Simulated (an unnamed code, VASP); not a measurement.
**LiBr in two plane-wave programs**

Wanted: the spread between two codes on one cell, functional and k mesh. The cell is taken from a series of runs on this material, whose earlier steps may have relaxed, scaled, displaced or heated it; both programs get it as it stands.

Program: the unnamed code. Level of theory: plane waves, with VASP 6.6.1 beside it; HSE06. Results are calculated unless marked as measured.

### 1. Starting point

Symmetry: Fm-3m, No. 225, cubic system. The conventional cell has a = 5.511 Å, b = 5.511 Å, c = 5.511 Å, α = 90.00°, β = 90.00°, γ = 90.00°. Li has 6 Br at 2.76 Å nearest. Nearest to Br lie 6 Li at 2.76 Å. Farther neighbours and most contacts between anions are not listed.

Structure file:

```cif
data_structure
_symmetry_space_group_name_H-M 'Fm-3m'
_symmetry_Int_Tables_number 225
_cell_length_a 5.5112
_cell_length_b 5.5112
_cell_length_c 5.5112
_cell_angle_alpha 90.000
_cell_angle_beta 90.000
_cell_angle_gamma 90.000
_cell_volume 167.40
loop_
_atom_site_label
_atom_site_type_symbol
_atom_site_symmetry_multiplicity
_atom_site_Wyckoff_symbol
_atom_site_fract_x
_atom_site_fract_y
_atom_site_fract_z
_atom_site_occupancy
Li1 Li 4 a 0.00000 0.00000 0.00000 1
Br1 Br 4 b 0.50000 0.00000 0.00000 1
```

### 2. VASP: single point, HSE06

With cell and atoms fixed, the geometry can't cause a difference; cores, projectors, grids and the points listed under the comparison can.

Lines of VASP's logs that name or quote its potential files are left out.

The run reads the wave functions of an earlier VASP run, which isn't shown here.

INCAR

```
SYSTEM = LiBr
PREC = Accurate
ENCUT = 650
EDIFF = 1E-06
NELM = 100
ISMEAR = 0
SIGMA = 0.01
LREAL = .FALSE.
ALGO = Normal
LHFCALC = .TRUE.
AEXX = 0.25
GGA = PE
HFSCREEN = 0.208
LASPH = .TRUE.
NBANDS = 11
PRECFOCK = Fast
LORBIT = 11
LWAVE = .FALSE.
LCHARG = .FALSE.
KPAR = 4
ISIF = 2
```

POSCAR

```
LiBr
1.0
    0.0000000000      2.7556190497      2.7556190497
    2.7556190497      0.0000000000      2.7556190497
    2.7556190497      2.7556190497      0.0000000000
Li Br
1 1
Direct
    0.0000000000      0.0000000000      0.0000000000
    0.5000000000      0.5000000000      0.5000000000
```

KPOINTS

```
Automatic mesh
0
Gamma
4 4 4
0 0 0
```

The projector-augmented-wave data sets are Li_sv and Br (PBE family, release 64).

On the command line:

```sh
$ mpirun -np 4 vasp_std
```

Numbers of over 12 decimals in the logs are rounded to 6 here.

What it wrote:

```text
[banner, memory and clock lines left out]
running    4 mpi-ranks, on    1 nodes
 distrk:  each k-point on    1 cores,    4 groups
 distr:  one band on    1 cores,    1 groups

 POSCAR found type information on POSCAR LiBr
 POSCAR found :  2 types and       2 ions
 LDA part: xc-table for (Slater+PW92), standard interpolation
 found WAVECAR, reading the header
 POSCAR, INCAR and KPOINTS ok, starting setup
 FFT: planning ... GRIDC
 FFT: planning ... GRID_SOFT
 FFT: planning ... GRID
 reading WAVECAR
 the WAVECAR file was read successfully
 initial charge from wavefunction
 entering main loop
       N       E                     dE             d eps       ncg     rms          rms(c)
DAV:   1    -0.759191152185E+01   -0.75919E+01   -0.14940E-01   176   0.317E+00    0.431E-01
DAV:   2    -0.759323386290E+01   -0.13223E-02   -0.48178E-03   221   0.608E-01    0.305E-01
DAV:   3    -0.759302860287E+01    0.20526E-03   -0.16463E-04   197   0.111E-01    0.182E-01
DAV:   4    -0.759295573816E+01    0.72865E-04   -0.41028E-05   204   0.459E-02    0.109E-01
DAV:   5    -0.759293446466E+01    0.21274E-04   -0.15060E-05   231   0.288E-02    0.647E-02
DAV:   6    -0.759292815439E+01    0.63103E-05   -0.38196E-06   204   0.161E-02    0.380E-02
DAV:   7    -0.759292619723E+01    0.19572E-05   -0.14595E-06   188   0.106E-02    0.222E-02
DAV:   8    -0.759292569587E+01    0.50136E-06   -0.53196E-07   125   0.687E-03
   1 F= -.75929257E+01 E0= -.75929257E+01  d E =-.120675E-50
```

Hardware: 4 MPI ranks of Intel Xeon 6975P-C (Granite Rapids), shared host.

Parts of OUTCAR (step 2):

```text
ion  position               nearest neighbor table
   1  0.000  0.000  0.000-
   2  0.500  0.500  0.500-

  LATTYP: Found a face centered cubic cell.
 ALAT       =     5.5112380994

 Subroutine GETGRP returns: Found 48 space group operations
 (whereof 48 operations were pure point group operations)

The static configuration has the point symmetry O_h .

 Found      8 irreducible k-points:

   k-points           NKPTS =      8   k-points in BZ     NKDIM =     64   number of bands    NBANDS=     11

   dimension x,y,z NGX =    32 NGY =   32 NGZ =   32
   dimension x,y,z NGXF=    64 NGYF=   64 NGZF=   64

   ENCUT  =  650.0 eV  47.77 Ry    6.91 a.u.   8.10  8.10  8.10*2*pi/ulx,y,z

   NELECT =      10.0000    total number of electrons

 k-points in reciprocal lattice and weights: Automatic mesh
   0.00000000  0.00000000  0.00000000       0.016
   0.25000000  0.00000000  0.00000000       0.125
   0.50000000  0.00000000  0.00000000       0.062
   0.25000000  0.25000000  0.00000000       0.094
   0.50000000  0.25000000  0.00000000       0.375
  -0.25000000  0.25000000  0.00000000       0.188
   0.50000000  0.50000000  0.00000000       0.047
  -0.25000000  0.50000000  0.25000000       0.094

  exchange ACFDT corr.  =         0.00000000  see jH, gK, PRB 81, 115126

 average (electrostatic) potential at core
       1 -57.6847       2 -59.8587

 E-fermi :  -0.4546

 k-point     1 :       0.0000    0.0000    0.0000
  band No.  band energies     occupation
      1     -47.8700      2.00000
      2     -15.1187      2.00000
      3      -0.5590      2.00000
      4      -0.5590      2.00000
      5      -0.5590      2.00000
      6       5.5708      0.00000
      7      11.2439      0.00000
      8      11.2439      0.00000
      9      11.2439      0.00000
     10      13.1596      0.00000
    ...

 k-point     2 :       0.2500    0.0000    0.0000
  band No.  band energies     occupation
      1     -47.8694      2.00000
      2     -14.8713      2.00000
      3      -2.3275      2.00000
      4      -0.7091      2.00000
      5      -0.7091      2.00000
      6       6.6220      0.00000
      7       9.9672      0.00000
      8       9.9672      0.00000
      9      10.4943      0.00000
     10      13.1793      0.00000
    ...

 k-point     3 :       0.5000    0.0000    0.0000
  band No.  band energies     occupation
      1     -47.8688      2.00000
      2     -14.5964      2.00000
      3      -3.6428      2.00000
      4      -0.8450      2.00000
      5      -0.8450      2.00000
      6       6.2489      0.00000
      7       8.8400      0.00000
      8       8.8400      0.00000
      9      12.6913      0.00000
     10      14.8530      0.00000
    ...

  Total       -0.1349766     -0.1349766     -0.1349766      0.0000000      0.0000000     -0.0000000
  in kB       -5.1675126     -5.1675126     -5.1675126      0.0000000      0.0000000     -0.0000000
  external PRESSURE =      -5.1675126 kB  Pullay stress =       0.0000000 kB

  energy-cutoff  :      650.00
  volume of cell :       41.85
      direct lattice vectors                 reciprocal lattice vectors
     0.000000000  2.755619050  2.755619050    -0.181447432  0.181447432  0.181447432
     2.755619050  0.000000000  2.755619050     0.181447432 -0.181447432  0.181447432
     2.755619050  2.755619050  0.000000000     0.181447432  0.181447432 -0.181447432

 POSITION                                       TOTAL-FORCE (eV/Angst)
 -----------------------------------------------------------------------------------
      0.00000      0.00000      0.00000        -0.000000      0.000000     -0.000000
      2.75562      2.75562      2.75562         0.000000     -0.000000      0.000000
 -----------------------------------------------------------------------------------
    total drift:                               -0.000000     -0.000000     -0.000000

  FREE ENERGIE OF THE ION-ELECTRON SYSTEM (eV)
  ---------------------------------------------------
  free  energy   TOTEN  =        -7.5929256959 eV

  energy  without entropy=       -7.5929256959  energy(sigma->0) =       -7.59292570

 total charge
# of ion       s       p       d       tot
------------------------------------------
    1        2.003   0.032   0.000   2.035
    2        1.595   3.350   0.004   4.949
--------------------------------------------------
tot          3.599   3.382   0.004   6.984

[... 3 further parts left out ...]
```

The run ends at a pressure of -0.52 GPa.

### 3. The unnamed code: single point, HSE06

The unnamed code runs on its PAW soft_1 files.

The same cell, functional and mesh now go to the unnamed code, which takes its cutoff from its data sets.

input.yaml

```yaml
crystal:
  lattice:
    - [0.0, 2.7556190497, 2.7556190497]
    - [2.7556190497, 0.0, 2.7556190497]
    - [2.7556190497, 2.7556190497, 0.0]
  atoms:
    - { symbol: Li, position: [0.0, 0.0, 0.0] }
    - { symbol: Br, position: [0.5, 0.5, 0.5] }
kpoints:
  mp_grid: { grid: [4, 4, 4] }
  band_path:
    path:
      - [0.0, 0.0, 0.0]
      - [0.5, 0.0, 0.5]
      - [0.625, 0.25, 0.625]
      - [0.375, 0.375, 0.75]
      - [0.5, 0.5, 0.5]
      - [0.5, 0.25, 0.75]
      - [0.075, 0.075, 0.15]
    npoints: 1
hamiltonian:
  xc: hse06
  pseudopotentials: { kind: paw, paw: { folder: soft_1 } }
scf:
  occupations: { method: fixed }
  n_extra_bands: 4
output:
  eigenvalues: true
```

On the command line:

```sh
$ dft run input.yaml --threads 24 --pin off --max-ram 82944MiB --backend cuda --events-out ev --progress --plain --runs-dir out --devices 1 --max-vram 78GiB
```

What it wrote:

```text
scf.n_extra_bands = 4 over 5 filled bands (N_el = 10.0): the run solves 9 bands
GPUs: using 1 of 1 available (devices: 1).
Engine: dft, aarch64-unknown-linux-gnu
Pseudopotentials: kind: paw
Pseudopotential: Li, paw, valence charge 3, recommended cutoff 420 eV (normal), soft_1/Li.paw
Pseudopotential: Br, paw, valence charge 7, recommended cutoff 420 eV (normal), soft_1/Br.paw
Functional definition: HSE06
  parameter a = 0.25
  parameter omega = 0.11/bohr
  exchange = pbe_x - a*pbe_x_sr(omega) + a*exact_x_sr(omega)
  correlation = pbe_c
davidson cushion auto → on  (no smearing: the cushion is to keep the highest requested band from converging to the state above it; pin scf.eigensolver.cushion to override)
device memory: the entry about to start is reckoned to put 1.7 GiB on a device that reports 174.5 GiB free (of which the cap on the GPU budget leaves the run 78.0 GiB)
GPU FFT provider: cuFFT
GPU libraries: cuBLAS 13.8.1, cuFFT 12.4.0, cuSOLVER 12.3.2
GPU matrix products: emulated (plane waves: as basis.precision tells), large ones in fixed point in workspaces of 1.00 GiB
Crystal: 2 atoms, lattice volume = 41.849 Å³
Basis set: ecut = 420 eV, 869 PW (Γ)
Bands: 9, of which v1, the nominal top of the filled ones, is band 5 counted from 1 (4 counted from 0)
Symmetry: 48 space group operations
Space group: Fm-3m (ITA 225), of the structure as read, at distance tolerance 3.5e-5 Å
k-points: 8 of 64
Non-local potential: Li, projectors of the file, l = 0: 3, l = 1: 2, l = 2: 1
Non-local potential: Br, projectors of the file, l = 0: 2, l = 1: 2, l = 2: 2
PAW form: soft (Blöchl's): semilocal exchange-correlation on the pseudo side does not see the compensation charge
PAW frozen core: Br, regenerated for the run's functional, and the local potential with it (the file was generated under x = pbe(κ = 0.804, μ = 0.219515), c = pbe(β = 0.066725))
PAW one-centre angular grid: Li, 110 points (default); XC on 160 Gauss nodes
PAW one-centre angular grid: Br, 110 points (default); XC on 64 Gauss nodes
Initial density: superposition of atomic densities (chi_scale 0.1, normalization cell, long waves kept (reshape's long-wave potential 0.00 eV rms))
Initial wavefunctions: pseudopotential atomic-orbital guess
GPU buffer pool allocated for 19683 grid points (all kernels)
GPU transforms: local potential and band sums: pruned to the plane-wave sphere, on 25×25×27
Functional: x = pbe(κ = 0.804, μ = 0.219515), c = pbe(β = 0.066725), warm-up for x = pbe(κ = 0.804, μ = 0.219515) + 0.25 (exact − pbe) at short range (hse, ω = 0.207870 Å⁻¹), c = pbe(β = 0.066725); HSE06 as pw.x's `hse` composes it (authors' and Libxc's form: `xc: wpbeh`)
SCF iter   1: F=—  HF=-2990.955061 eV  |F-HF|=—  |Δ(HF+E_count)|=         —  Δρ=2.42e-2  dr2=1.84e-1  ethr=1.00e-1  ⟨swp⟩=5.5  Hψ=275  notcnv=0
preconditioner: auto → none  [insulator: Δε(μ)=4.514 eV  Ē_g=12.645 eV  n_scr=8 (ndim 8)  ℏωp=16.2 eV  f_vac=0.000]
SCF iter   2: F=—  HF=-2990.950787 eV  |F-HF|=—  |Δ(HF+E_count)|=   4.27e-3  Δρ=1.14e-2  dr2=3.60e-2  ethr=1.84e-3  ⟨swp⟩=4.0  Hψ=214  notcnv=0  defer=1
iter 3 solved again at ethr=1.12e-5 eV; its pass at ethr=3.60e-4 eV (dr2=1.12e-3 eV) is discarded
SCF iter   3: F=-2990.957456 eV  HF=-2990.957288 eV  |F-HF|=1.68e-4  |Δ(HF+E_count)|=   6.50e-3  Δρ=1.99e-3  dr2=1.16e-3  ethr=1.12e-5  ⟨swp⟩=2.1  Hψ=383  notcnv=0
SCF 1 stopped early in 3 iterations: F = -2990.957456 eV  dr2 = 1.16e-3
  greatest PAW one-centre occupation: 0.999 electrons in one spin orbital (limit 2), on the Li atom at site 0 (counted from 0), in its partial waves of l = 0
device memory: the entry about to start is reckoned to put 2.0 GiB on a device that reports 182.5 GiB free (of which the cap on the GPU budget leaves the run 78.0 GiB)
GPU FFT provider: cuFFT
GPU libraries: cuBLAS 13.8.1, cuFFT 12.4.0, cuSOLVER 12.3.2
GPU matrix products: emulated (plane waves: as basis.precision tells), large ones in fixed point in workspaces of 1.00 GiB
Initial density: handed on by an earlier stage of this run
Initial wavefunctions: those handed on with the density
GPU buffer pool allocated for 19683 grid points (all kernels)
GPU transforms: local potential and band sums: pruned to the plane-wave sphere, on 25×25×27
Functional: x = pbe(κ = 0.804, μ = 0.219515) + 0.25 (exact − pbe) at short range (hse, ω = 0.207870 Å⁻¹), c = pbe(β = 0.066725); HSE06 as pw.x's `hse` composes it (authors' and Libxc's form: `xc: wpbeh`)
Exchange kernel: α = 0.2500, screened, ω = 0.2079 Å⁻¹, Wigner–Seitz truncation, v(0) = 1022.9474 eV·Å³, q-mesh 4×4×4, nearest image of the exchange supercell L = 15.59 Å, pair-density grid 15×15×15, without the augmentation charges, whose exchange is taken in its separable form by FFT convolution over the k-point mesh (sized by the pseudopotential files, 24×24×24 at the most), smooth part of the exact exchange by density-matrix convolution in up to 677.9 MiB of GPU memory as planned if the GPU has room (build and FFT work areas not counted)
Frozen-core exchange: fock
SCF iter   1: F=—  HF=-2993.041552 eV  |F-HF|=—  |Δ(HF+E_count)|=         —  Δρ=4.07e-3  dr2=4.21e-3  ethr=1.16e-4  ⟨swp⟩=4.4  Hψ=278  notcnv=0
preconditioner: auto → none  [insulator: Δε(μ)=6.067 eV  Ē_g=14.500 eV  n_scr=8 (ndim 8)  ℏωp=16.2 eV  f_vac=0.001]
SCF iter   2: F=—  HF=-2993.041693 eV  |F-HF|=—  |Δ(HF+E_count)|=   1.41e-4  Δρ=1.71e-3  dr2=9.31e-4  ethr=3.82e-5  ⟨swp⟩=2.0  Hψ=176  notcnv=0
SCF iter   3: F=—  HF=-2993.043250 eV  |F-HF|=—  |Δ(HF+E_count)|=   1.56e-3  Δρ=3.37e-4  dr2=1.02e-4  ethr=7.61e-6  ⟨swp⟩=3.0  Hψ=209  notcnv=0
SCF iter   4: F=—  HF=-2993.043223 eV  |F-HF|=—  |Δ(HF+E_count)|=   2.75e-5  Δρ=4.58e-5  dr2=1.93e-6  ethr=8.76e-7  ⟨swp⟩=3.0  Hψ=204  notcnv=0
SCF iter   5: F=-2993.043236 eV  HF=-2993.043236 eV  |F-HF|=2.11e-7  |Δ(HF+E_count)|=   1.36e-5  Δρ=2.56e-5  dr2=5.51e-7  ethr=3.20e-9  ⟨swp⟩=4.1  Hψ=280  notcnv=0
SCF 2 stopped early in 5 iterations: F = -2993.043236 eV  dr2 = 5.51e-7
hybrid outer 1: dexx = +1.890e-3 eV, tail = 5.15e-6 eV
GPU FFT provider: cuFFT
GPU libraries: cuBLAS 13.8.1, cuFFT 12.4.0, cuSOLVER 12.3.2
GPU matrix products: emulated (plane waves: as basis.precision tells), large ones in fixed point in workspaces of 1.00 GiB
GPU buffer pool allocated for 19683 grid points (all kernels)
GPU transforms: local potential and band sums: pruned to the plane-wave sphere, on 25×25×27
Exchange kernel: α = 0.2500, screened, ω = 0.2079 Å⁻¹, Wigner–Seitz truncation, v(0) = 1022.9474 eV·Å³, q-mesh 4×4×4, nearest image of the exchange supercell L = 15.59 Å, pair-density grid 15×15×15, without the augmentation charges, whose exchange is taken in its separable form by FFT convolution over the k-point mesh (sized by the pseudopotential files, 24×24×24 at the most), smooth part of the exact exchange by density-matrix convolution in up to 677.9 MiB of GPU memory as planned if the GPU has room (build and FFT work areas not counted)
Frozen-core exchange: fock
SCF iter   1: F=—  HF=-2993.043354 eV  |F-HF|=—  |Δ(HF+E_count)|=         —  Δρ=1.70e-5  dr2=4.95e-8  ethr=2.58e-7  ⟨swp⟩=3.0  Hψ=187  notcnv=0
preconditioner: auto → none  [insulator: Δε(μ)=6.131 eV  Ē_g=14.529 eV  n_scr=8 (ndim 8)  ℏωp=16.2 eV  f_vac=0.001]
SCF iter   2: F=-2993.043354 eV  HF=-2993.043354 eV  |F-HF|=2.28e-9  |Δ(HF+E_count)|=   5.88e-8  Δρ=8.35e-6  dr2=1.11e-8  ethr=4.80e-10  ⟨swp⟩=3.9  Hψ=250  notcnv=0
SCF 3 converged in 2 iterations: F = -2993.043354 eV  dr2 = 1.11e-8
hybrid outer 2: dexx = +5.316e-8 eV, tail = 2.59e-8 eV, Δε = 1.49e-3 eV (about 1.08e-4 eV left of the loop's levels)
device memory: the entry about to start is reckoned to put 0.3 GiB on a device that reports 179.4 GiB free (of which the cap on the GPU budget leaves the run 78.0 GiB)
NSCF: frozen V_eff on 7 k-points
hybrid SCF converged: 2 outer / 7 inner (+3 warm-up), last move |dexx| = 5.32e-8 eV, tail = 2.59e-8 eV
Stability not checked: this state was not tested for a lower state beside it, because the functional holds exact exchange (a hybrid, or Hartree-Fock), whose exchange loop this test does not read (fock_operator; see scf.lower_state_search)
Free energy (F): -2993.043354 eV
Frozen-core exchange: fock
Harris-Foulkes:  -2993.043354 eV  (|F-HF|=2.28e-9)
Internal energy: -2993.043354 eV  (E = F + TS)
E sigma→0 (E₀):  -2993.043354 eV
Fermi energy:    1.186880 eV
--- Per-component energies (eV) ---
  E_band       = -119.169012
  E_kinetic    = 148.376890
  E_local      = -300.240281  (includes V_loc(G=0)·N_el)
  E_nonlocal   = 31.312757
  E_hartree    = 81.204665
  E_xc         = -164.297177
  E_vxc        = -97.634070  (∫ρ·V_xc dr)
  E_exx        = -24.711043  (= α·E_x^exact, valence–valence)
  E_paw        = -2357.136685  (= ΣΔE_a)
  E_vpaw       = -13.972198  (= ΣTr[D̂ρ^β])
  E_aug_tail   = 0.000259  (compensation charges beyond the density's cutoff)
  E_ewald      = -407.189516
  E_core_change = -0.363221  (= ΣΔE_core)
  E_smearing   = -0.000000  (= −TS)
  E_closure    = -0.000000  (closes the sum)
  Σ components = -2993.043354   (vs F -2993.043354, Δ=0.00e0)
--- Band table (eV; the first three rows and the last of 8) ---
  k-point 0: bands = ["-46.1280", "-13.3623", "1.1869", "1.1869", "1.1869", "7.3181", "12.9911", "12.9911", "12.9911"]
  k-point 1: bands = ["-46.1275", "-13.1141", "-0.5849", "1.0368", "1.0368", "8.3681", "11.7120", "11.7120", "12.2338"]
  k-point 2: bands = ["-46.1269", "-12.8383", "-1.9028", "0.9008", "0.9008", "7.9922", "10.5819", "10.5819", "14.4158"]
  k-point 7: bands = ["-46.1263", "-12.6327", "-1.0856", "-1.0856", "-0.0235", "10.4565", "11.0986", "11.9193", "11.9193"]
```

Run time: 3 s. Hardware: 1 × NVIDIA GB200 (shared by up to 2 runs) with 24 threads of Arm Neoverse V2, shared host; peak memory 1.1 GiB.

The column dr2 measures how far the density is from self-consistency, as an energy; F and HF (Harris–Foulkes) agree once it is small.

### 4. Comparison

Known differences besides the potentials themselves: exact exchange at q = 0 is treated differently, which shows on coarse meshes; VASP keeps PBE cores, the unnamed code makes them for the functional; fixed occupations in the unnamed code, narrow Gaussian smearing in VASP; the cutoff is 420 eV in the unnamed code and 650 eV in VASP; VASP takes a coarser grid for exact exchange (PRECFOCK = Fast). Total energies have different zeros and are not compared.

Compared:

```
              quantity  unnamed  VASP  difference
gap on the k mesh (eV)   6.131  6.130      +0.001
```

A gap on the mesh is an upper bound, since the band edges may lie between its points.

### 5. Outcome

| Item | Value |
| --- | --- |
| difference in gap on the k mesh (single point, HSE06) | 0.0014 eV |

The difference in gap on the k mesh is 0.0014 eV (single point, HSE06), within the 0.08 eV picked in this series as the mark of a large difference. How closely two codes agree says nothing of how well the functional describes the real material.

[Lines on the potential files, build, host, timing and source positions are cut from VASP's logs without a mark.]

[Logs are printed without paths, hosts, clocks, repeated set-up lines and the standing remarks that a program may print on its own settings, such as how far it seeks lower states.]

[Hosts, paths, dates, database ids (printed as entryN), source tags and the programs' standing remarks are cut or masked in the printed files.]

[VASP runs that did not converge can be left out without a line of their own.]
